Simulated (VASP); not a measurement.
# Mn3O4 (Hausmannite) with PBEsol + U: from relaxation to properties, part 2 of 6

What structure and properties does PBEsol + U give Mn3O4 (Hausmannite), and how near are they to the measured ones? The start is a cell from a database of measured crystal structures.

VASP 6.6.1; PBEsol, DFT+U (Mn d 4 eV), spin-polarised from a ferromagnetic start; plane waves and PAW (Mn_pv, O).

So far: The structure; Full relaxation (PBEsol + U).

### 2. Full relaxation (PBEsol + U) (continued)

Parts of OUTCAR (step 2):

```text
ion  position               nearest neighbor table
   1  0.000  0.000  0.000-  10 2.04  11 2.04   8 2.04  13 2.04
   2  0.750  0.250  0.500-   7 2.04  12 2.04   9 2.04  14 2.04
   3  0.875  0.625  0.250-   8 1.93  14 1.93  12 1.93  10 1.93   7 2.28  11 2.28   5 2.88   5 2.88
                             6 3.12   4 3.12   4 3.12   6 3.12
   4  0.375  0.625  0.250-   7 1.93  11 1.93   9 1.93  13 1.93   8 2.28  14 2.28   6 2.88   6 2.88
                             3 3.12   5 3.12   5 3.12   3 3.12
   5  0.375  0.625  0.750-  10 1.93  12 1.93   8 1.93  14 1.93  13 2.28   9 2.28   3 2.88   3 2.88
                             6 3.12   4 3.12   6 3.12   4 3.12
   6  0.375  0.125  0.750-   9 1.93  13 1.93  11 1.93   7 1.93  12 2.28  10 2.28   4 2.88   4 2.88
                             5 3.12   5 3.12   3 3.12   3 3.12
   7  0.606  0.384  0.222-   4 1.93   6 1.93   2 2.04   3 2.28
   8  0.134  0.412  0.278-   3 1.93   5 1.93   1 2.04   4 2.28
   9  0.162  0.384  0.778-   6 1.93   4 1.93   2 2.04   5 2.28
  10  0.134  0.856  0.722-   3 1.93   5 1.93   1 2.04   6 2.28
  11  0.144  0.866  0.278-   4 1.93   6 1.93   1 2.04   3 2.28
  12  0.616  0.394  0.778-   3 1.93   5 1.93   2 2.04   6 2.28
  13  0.588  0.866  0.722-   6 1.93   4 1.93   1 2.04   5 2.28
  14  0.616  0.838  0.222-   3 1.93   5 1.93   2 2.04   4 2.28

  LATTYP: Found a body centered tetragonal cell.
 ALAT       =     5.7650000000
 C/A-ratio  =     1.6378143972

 Subroutine GETGRP returns: Found 16 space group operations
 (whereof  8 operations were pure point group operations)

The static configuration has the point symmetry D_2d.
 The point group associated with its full space group is D_4h.

 Found     40 irreducible k-points:

   k-points           NKPTS =     40   k-points in BZ     NKDIM =     40   number of bands    NBANDS=     99

   dimension x,y,z NGX =    48 NGY =   48 NGZ =   48
   dimension x,y,z NGXF=    96 NGYF=   96 NGZF=   96

   ENCUT  =  520.0 eV  38.22 Ry    6.18 a.u.  11.60 11.60 11.60*2*pi/ulx,y,z

   NELECT =     126.0000    total number of electrons

 k-points in reciprocal lattice and weights: Automatic mesh
   0.00000000  0.00000000  0.00000000       0.003
   0.14285714  0.00000000  0.00000000       0.023
   0.28571429  0.00000000 -0.00000000       0.023
   0.42857143  0.00000000 -0.00000000       0.023
   0.14285714  0.14285714  0.00000000       0.023
   0.28571429  0.14285714 -0.00000000       0.047
   0.42857143  0.14285714 -0.00000000       0.047
  -0.42857143  0.14285714  0.00000000       0.047
  -0.28571429  0.14285714  0.00000000       0.047
[...]
-0.42857143  0.42857143  0.42857143       0.012
  -0.42857143 -0.42857143  0.42857143       0.006

atom =   1  type =  1  l = 2

 onsite density matrix

spin component  1

  0.9371  0.0000  0.0000  0.0000 -0.0000
  0.0000  0.9365 -0.0000  0.0000  0.0000
  0.0000 -0.0000  0.9436 -0.0000 -0.0000
  0.0000  0.0000 -0.0000  0.9365  0.0000
 -0.0000  0.0000 -0.0000  0.0000  0.9537

spin component  2

  0.0194 -0.0000  0.0000 -0.0000  0.0000
 -0.0000  0.0651  0.0000  0.0000  0.0000
  0.0000  0.0000  0.0235 -0.0000 -0.0000
 -0.0000  0.0000 -0.0000  0.0651 -0.0000
  0.0000  0.0000 -0.0000 -0.0000  0.0567

 occupancies and eigenvectors

  o =  0.0194  v =  0.0000  0.0000  0.0000  0.0000  0.0000  1.0000  0.0000  0.0000  0.0000  0.0000      0.0000  0.0000  0.0000  0.0000  0.0000  0.0000  0.0000  0.0000  0.0000  0.0000
  o =  0.0235  v =  0.0000  0.0000  0.0000  0.0000  0.0000  0.0000  0.0000 -1.0000 -0.0000 -0.0000      0.0000  0.0000  0.0000  0.0000  0.0000  0.0000  0.0000  0.0000  0.0000  0.0000
  o =  0.0567  v =  0.0000  0.0000  0.0000  0.0000  0.0000  0.0000  0.0000 -0.0000 -0.0000  1.0000      0.0000  0.0000  0.0000  0.0000  0.0000  0.0000  0.0000  0.0000  0.0000  0.0000
  o =  0.0651  v =  0.0000  0.0000  0.0000  0.0000  0.0000  0.0000 -1.0000 -0.0000  0.0056  0.0000      0.0000  0.0000  0.0000  0.0000  0.0000  0.0000  0.0000  0.0000  0.0000  0.0000
  o =  0.0651  v =  0.0000  0.0000  0.0000  0.0000  0.0000  0.0000  0.0056  0.0000  1.0000  0.0000      0.0000  0.0000  0.0000  0.0000  0.0000  0.0000  0.0000  0.0000  0.0000  0.0000
  o =  0.9365  v =  0.0000  0.0472 -0.0000  0.9989 -0.0000  0.0000  0.0000  0.0000  0.0000  0.0000      0.0000  0.0000  0.0000  0.0000  0.0000  0.0000  0.0000  0.0000  0.0000  0.0000
  o =  0.9365  v =  0.0000 -0.9989 -0.0000  0.0472 -0.0000  0.0000  0.0000  0.0000  0.0000  0.0000      0.0000  0.0000  0.0000  0.0000  0.0000  0.0000  0.0000  0.0000  0.0000  0.0000
  o =  0.9371  v =  1.0000  0.0000  0.0000  0.0000  0.0000  0.0000  0.0000  0.0000  0.0000  0.0000      0.0000  0.0000  0.0000  0.0000  0.0000  0.0000  0.0000  0.0000  0.0000  0.0000
  o =  0.9436  v =  0.0000 -0.0000  1.0000  0.0000  0.0000  0.0000  0.0000  0.0000  0.0000  0.0000      0.0000  0.0000  0.0000  0.0000  0.0000  0.0000  0.0000  0.0000  0.0000  0.0000
  o =  0.9537  v =  0.0000 -0.0000 -0.0000  0.0000  1.0000  0.0000  0.0000  0.0000  0.0000  0.0000      0.0000  0.0000  0.0000  0.0000  0.0000  0.0000  0.0000  0.0000  0.0000  0.0000

atom =   2  type =  1  l = 2

 onsite density matrix

spin component  1

  0.9371  0.0000  0.0000  0.0000 -0.0000
  0.0000  0.9365 -0.0000  0.0000 -0.0000
  0.0000 -0.0000  0.9436 -0.0000 -0.0000
  0.0000  0.0000 -0.0000  0.9365  0.0000
 -0.0000 -0.0000 -0.0000  0.0000  0.9537

spin component  2

  0.0194 -0.0000  0.0000 -0.0000  0.0000
 -0.0000  0.0651  0.0000  0.0000  0.0000
  0.0000  0.0000  0.0235 -0.0000  0.0000
 -0.0000  0.0000 -0.0000  0.0651 -0.0000
  0.0000  0.0000  0.0000 -0.0000  0.0567

 occupancies and eigenvectors

  o =  0.0194  v =  0.0000  0.0000  0.0000  0.0000  0.0000  1.0000  0.0000  0.0000  0.0000  0.0000      0.0000  0.0000  0.0000  0.0000  0.0000  0.0000  0.0000  0.0000  0.0000  0.0000
  o =  0.0235  v =  0.0000  0.0000  0.0000  0.0000  0.0000  0.0000  0.0000  1.0000  0.0000 -0.0000      0.0000  0.0000  0.0000  0.0000  0.0000  0.0000  0.0000  0.0000  0.0000  0.0000
  o =  0.0567  v =  0.0000  0.0000  0.0000  0.0000  0.0000  0.0000  0.0000 -0.0000 -0.0000 -1.0000      0.0000  0.0000  0.0000  0.0000  0.0000  0.0000  0.0000  0.0000  0.0000  0.0000
  o =  0.0651  v =  0.0000  0.0000  0.0000  0.0000  0.0000  0.0000  0.6950 -0.0000 -0.7190  0.0000      0.0000  0.0000  0.0000  0.0000  0.0000  0.0000  0.0000  0.0000  0.0000  0.0000
  o =  0.0651  v =  0.0000  0.0000  0.0000  0.0000  0.0000  0.0000 -0.7190  0.0000 -0.6950 -0.0000      0.0000  0.0000  0.0000  0.0000  0.0000  0.0000  0.0000  0.0000  0.0000  0.0000
  o =  0.9365  v =  0.0000 -0.1230  0.0000  0.9924  0.0000  0.0000  0.0000  0.0000  0.0000  0.0000      0.0000  0.0000  0.0000  0.0000  0.0000  0.0000  0.0000  0.0000  0.0000  0.0000
[...]
o =  0.5177  v = -0.9995 -0.0324 -0.0000 -0.0000  0.0000  0.0000  0.0000  0.0000  0.0000  0.0000      0.0000  0.0000  0.0000  0.0000  0.0000  0.0000  0.0000  0.0000  0.0000  0.0000
  o =  0.9531  v =  0.0324 -0.9995 -0.0000 -0.0000  0.0000  0.0000  0.0000  0.0000  0.0000  0.0000      0.0000  0.0000  0.0000  0.0000  0.0000  0.0000  0.0000  0.0000  0.0000  0.0000
  o =  0.9546  v =  0.0000 -0.0000 -0.0731  0.9962  0.0476  0.0000  0.0000  0.0000  0.0000  0.0000      0.0000  0.0000  0.0000  0.0000  0.0000  0.0000  0.0000  0.0000  0.0000  0.0000
  o =  0.9635  v =  0.0000 -0.0000  0.1170 -0.0389  0.9924  0.0000  0.0000  0.0000  0.0000  0.0000      0.0000  0.0000  0.0000  0.0000  0.0000  0.0000  0.0000  0.0000  0.0000  0.0000
  o =  0.9801  v =  0.0000 -0.0000  0.9904  0.0781 -0.1137  0.0000  0.0000  0.0000  0.0000  0.0000      0.0000  0.0000  0.0000  0.0000  0.0000  0.0000  0.0000  0.0000  0.0000  0.0000

 average (electrostatic) potential at core
       1 -68.5466       2 -68.5466       3 -69.9595       4 -69.9595       5 -69.9595
       6 -69.9595       7 -69.9584       8 -69.9584       9 -69.9584      10 -69.9584
      11 -69.9584      12 -69.9584      13 -69.9584      14 -69.9584

 E-fermi :   5.4613

 spin component 1
 k-point     1 :       0.0000    0.0000    0.0000
  band No.  band energies     occupation
    ...
     72       4.3145      1.00000
     73       4.8250      1.00000
     74       4.8250      1.00000
     75       4.8486      1.00000
     76       5.0818      1.00000
     77       6.5692      0.00000
     78       6.5692      0.00000
     79       6.7870      0.00000
     80       6.9321      0.00000
     81       7.3677      0.00000
    ...

 k-point     2 :       0.1429    0.0000    0.0000
  band No.  band energies     occupation
    ...
     72       4.2827      1.00000
     73       4.7346      1.00000
     74       4.7570      1.00000
     75       4.8351      1.00000
     76       5.0296      1.00000
     77       6.4786      0.00000
     78       6.5259      0.00000
     79       6.7004      0.00000
     80       6.8850      0.00000
     81       7.6739      0.00000
    ...

 k-point     3 :       0.2857    0.0000   -0.0000
  band No.  band energies     occupation
    ...
     72       4.1760      1.00000
     73       4.4774      1.00000
     74       4.5841      1.00000
     75       4.7107      1.00000
     76       4.9949      1.00000
     77       6.2790      0.00000
     78       6.4155      0.00000
     79       6.4706      0.00000
     80       6.8407      0.00000
     81       8.3949      0.00000
    ...

 k-point     4 :       0.4286    0.0000   -0.0000
  band No.  band energies     occupation
    ...
     72       3.9435      1.00000
     73       4.2813      1.00000
     74       4.4207      1.00000
     75       4.5314      1.00000
     76       5.0002      1.00000
     77       6.1203      0.00000
     78       6.3037      0.00000
     79       6.3064      0.00000
     80       6.8185      0.00000
     81       9.2231      0.00000
    ...

 k-point     5 :       0.1429    0.1429    0.0000
  band No.  band energies     occupation
    ...
     72       4.1695      1.00000
     73       4.5553      1.00000
     74       4.6217      1.00000
     75       4.7833      1.00000
     76       4.9777      1.00000
     77       6.3774      0.00000
     78       6.4881      0.00000
     79       6.6499      0.00000
     80       6.7616      0.00000
     81       8.0998      0.00000
    ...

 k-point     6 :       0.2857    0.1429   -0.0000
  band No.  band energies     occupation
    ...
     72       4.0343      1.00000
     73       4.3559      1.00000
     74       4.4454      1.00000
     75       4.6549      1.00000
     76       4.9480      1.00000
     77       6.1801      0.00000
     78       6.3525      0.00000
     79       6.4259      0.00000
     80       6.6708      0.00000
     81       8.8540      0.00000
    ...

  Total       -0.0029590     -0.0029590     -0.0167819      0.0000000      0.0000000      0.0000000
  in kB       -0.0296710     -0.0296710     -0.1682775      0.0000000      0.0000000      0.0000000
  external PRESSURE =      -0.0758732 kB  Pullay stress =       0.0000000 kB

  energy-cutoff  :      520.00
  volume of cell :      159.78
      direct lattice vectors                 reciprocal lattice vectors
    -2.913170533  2.913170533  4.706900256     0.000000000  0.171634305  0.106227023
     2.913170533 -2.913170533  4.706900256     0.171634305  0.000000000  0.106227023
     2.913170533  2.913170533 -4.706900256     0.171634305  0.171634305  0.000000000

 POSITION                                       TOTAL-FORCE (eV/Angst)
 -----------------------------------------------------------------------------------
      2.91317      2.91317     -4.70690         0.000000      0.000000     -0.000000
     -0.00000      2.91317      2.35345        -0.000000      0.000000     -0.000000
     -0.00000      1.45659      5.88363        -0.000000      0.000000     -0.000000
      1.45659      0.00000      3.53018         0.000000      0.000000     -0.000000
      2.91317      1.45659      1.17673         0.000000      0.000000     -0.000000
      1.45659      2.91317     -1.17673        -0.000000      0.000000     -0.000000
     -0.00000      1.29951      3.61200        -0.000000      0.003972     -0.006650
      1.61366     -0.00000      1.25855        -0.003972      0.000000     -0.006650
      2.91317      1.61366     -1.09490         0.000000     -0.003972     -0.006650
      4.21268      0.00000      1.25855         0.003972      0.000000     -0.006650
      2.91317     -1.29951      3.44835         0.000000     -0.003972      0.006650
      1.61366      2.91317      1.09490        -0.003972      0.000000      0.006650
      2.91317      1.29951      3.44835        -0.000000      0.003972      0.006650
      1.29951      0.00000      5.80180         0.003972      0.000000      0.006650
 -----------------------------------------------------------------------------------
    total drift:                                0.000000     -0.000000      0.000000

  FREE ENERGIE OF THE ION-ELECTRON SYSTEM (eV)
  ---------------------------------------------------
  free  energy   TOTEN  =      -111.7496186253 eV

  energy  without entropy=     -111.7496186253  energy(sigma->0) =     -111.74961863

 reached required accuracy - stopping structural energy minimisation

 total charge
# of ion       s       p       d       tot
------------------------------------------
    1        0.235   6.224   4.916  11.375
    2        0.235   6.224   4.916  11.375
    3        0.298   6.332   4.838  11.467
    4        0.298   6.332   4.838  11.467
    5        0.298   6.332   4.838  11.467
    6        0.298   6.332   4.838  11.467
    7        1.555   3.461   0.000   5.015
    8        1.555   3.461   0.000   5.015
    9        1.555   3.461   0.000   5.015
   10        1.555   3.461   0.000   5.015
   11        1.555   3.461   0.000   5.015
   12        1.555   3.461   0.000   5.015
   13        1.555   3.461   0.000   5.015
   14        1.555   3.461   0.000   5.015
--------------------------------------------------
tot         14.100  65.460  29.184 108.743

 magnetization (x)
# of ion       s       p       d       tot
------------------------------------------
    1        0.035   0.055   4.468   4.558
    2        0.035   0.055   4.468   4.558
    3        0.039   0.036   3.868   3.944
    4        0.039   0.036   3.868   3.944
    5        0.039   0.036   3.868   3.944
    6        0.039   0.036   3.868   3.944
    7        0.007  -0.002   0.000   0.006
    8        0.007  -0.002   0.000   0.006
    9        0.007  -0.002   0.000   0.006
   10        0.007  -0.002   0.000   0.006
   11        0.007  -0.002   0.000   0.006
   12        0.007  -0.002   0.000   0.006
   13        0.007  -0.002   0.000   0.006
   14        0.007  -0.002   0.000   0.006
--------------------------------------------------
tot          0.286   0.241  24.410  24.937

[... 6 further parts left out ...]
```

The magnetic state follows from one typed start and may not be the lowest. The gap is read on the k-mesh alone, so it is an upper bound where the band edges lie off the mesh. The PAW data sets were made with PBE, which is usual practice but a small mismatch for other functionals. The run keeps the 16 symmetry operations of its start, so it cannot find a distortion of lower symmetry.

The steps of the relaxation:

```tsv
step	energy less that of the first step (eV)	largest force (eV/Å)	pressure (GPa)	volume (Å³)
1	0.0000	0.3323	4.09	156.90
2	0.0027	0.3080	-4.10	163.48
3	-0.0578	0.0082	-0.18	160.08
4	-0.0578	0.0055	-0.10	160.02
5	-0.0587	0.0065	-0.01	159.85
6	-0.0590	0.0111	0.05	159.74
7	-0.0591	0.0219	0.18	159.51
8	-0.0592	0.0172	0.13	159.61
9	-0.0593	0.0184	-0.07	159.80
10	-0.0593	0.0180	-0.09	159.80
11	-0.0595	0.0154	-0.02	159.78
12	-0.0595	0.0177	0.01	159.77
13	-0.0596	0.0077	-0.01	159.78
```

```tsv
conventional cell, symmetrised	before	after	change
a (Å)	5.765	5.826	+1.1 %
b (Å)	5.765	5.826	+1.1 %
c (Å)	9.442	9.414	-0.3 %
volume (Å³/atom)	11.21	11.41	+1.8 %
```

The relaxed structure:

```cif
data_structure
_symmetry_space_group_name_H-M 'P 1'
_symmetry_Int_Tables_number 1
_cell_length_a 6.2552
_cell_length_b 6.2552
_cell_length_c 6.2552
_cell_angle_alpha 124.487
_cell_angle_beta 124.487
_cell_angle_gamma 82.390
_cell_volume 159.78
loop_
_atom_site_label
_atom_site_type_symbol
_atom_site_fract_x
_atom_site_fract_y
_atom_site_fract_z
_atom_site_occupancy
Mn1 Mn 0.00000 0.00000 0.00000 1
Mn2 Mn 0.75000 0.25000 0.50000 1
Mn3 Mn 0.87500 0.62500 0.25000 1
Mn4 Mn 0.37500 0.62500 0.25000 1
Mn5 Mn 0.37500 0.62500 0.75000 1
Mn6 Mn 0.37500 0.12500 0.75000 1
O7 O 0.60673 0.38369 0.22304 1
O8 O 0.13369 0.41065 0.27696 1
O9 O 0.16065 0.38369 0.77696 1
O10 O 0.13369 0.85673 0.72304 1
O11 O 0.14327 0.86631 0.27696 1
O12 O 0.61631 0.39327 0.77696 1
O13 O 0.58935 0.86631 0.72304 1
O14 O 0.61631 0.83935 0.22304 1
```

This step gave:

- electrons: 126
- bands: 99
- irreducible k-points: 40
- symmetry operations: 16
- free energy (TOTEN): -111.7496 eV
- Fermi energy: 5.461 eV
- pressure: -0.007587 GPa
- moment of the cell, from the last line of the log: 26 μB
- metallic: no
- valence top at k: 0, 0, 0
- conduction bottom at k: 0.2857, 0.2857, 0.1429
- least direct gap at k: 0.2857, 0.1429, 0.1429
- SCF cycles over all ionic steps: 99
- gap on the k-mesh: 0.6606 eV
- least direct gap on the k-mesh: 0.9287 eV

Spin moment in the PAW sphere by atom:

```tsv
atom	spin moment in the PAW sphere (μB)
Mn1	4.56
Mn2	4.56
Mn3	3.94
Mn4	3.94
Mn5	3.94
Mn6	3.94
O7	0.01
O8	0.01
O9	0.01
O10	0.01
O11	0.01
O12	0.01
O13	0.01
O14	0.01
```

It ends with a largest force of 0.008 eV/Å and a pressure of -0.01 GPa. The volume lies +1.8 % from that of the database's start.

Measured cost of this study's runs, whether or not they are used above (VASP, PBEsol+U, spin-polarised, Mn3O4, 14 atoms, cutoff 520 eV), all on 8 MPI ranks of Intel Xeon Platinum 8375C at 2.90GHz (Ice Lake), shared host:

| run | k-mesh | runs | wall time |
| --- | --- | --- | --- |
| cell relaxation | 7×7×7 | 2 | 4.8 to 35 min each |
| SCF | 7×7×7 | 1 | 6 min |
| SCF and bands | 7×7×7 | 1 | 14 min |
| SCF and DOS | 10×10×10 | 1 | 12 min |

[end of part 2 of 6]

[Lines on the potential files, build, host, timing and source positions are cut from VASP's logs without a mark.]

[Logs are printed without paths, hosts, clocks, repeated set-up lines and the standing remarks that a program may print on its own settings, such as how far it seeks lower states.]

[Hosts, paths, dates, database ids (printed as entryN), source tags and the programs' standing remarks are cut or masked in the printed files.]

[A measured line is paired with the nearest computed mode of its activity, which favours agreement.]

[In band tables of VASP the shares of atoms and orbitals are scaled to a sum of 1 inside the atoms' spheres.]
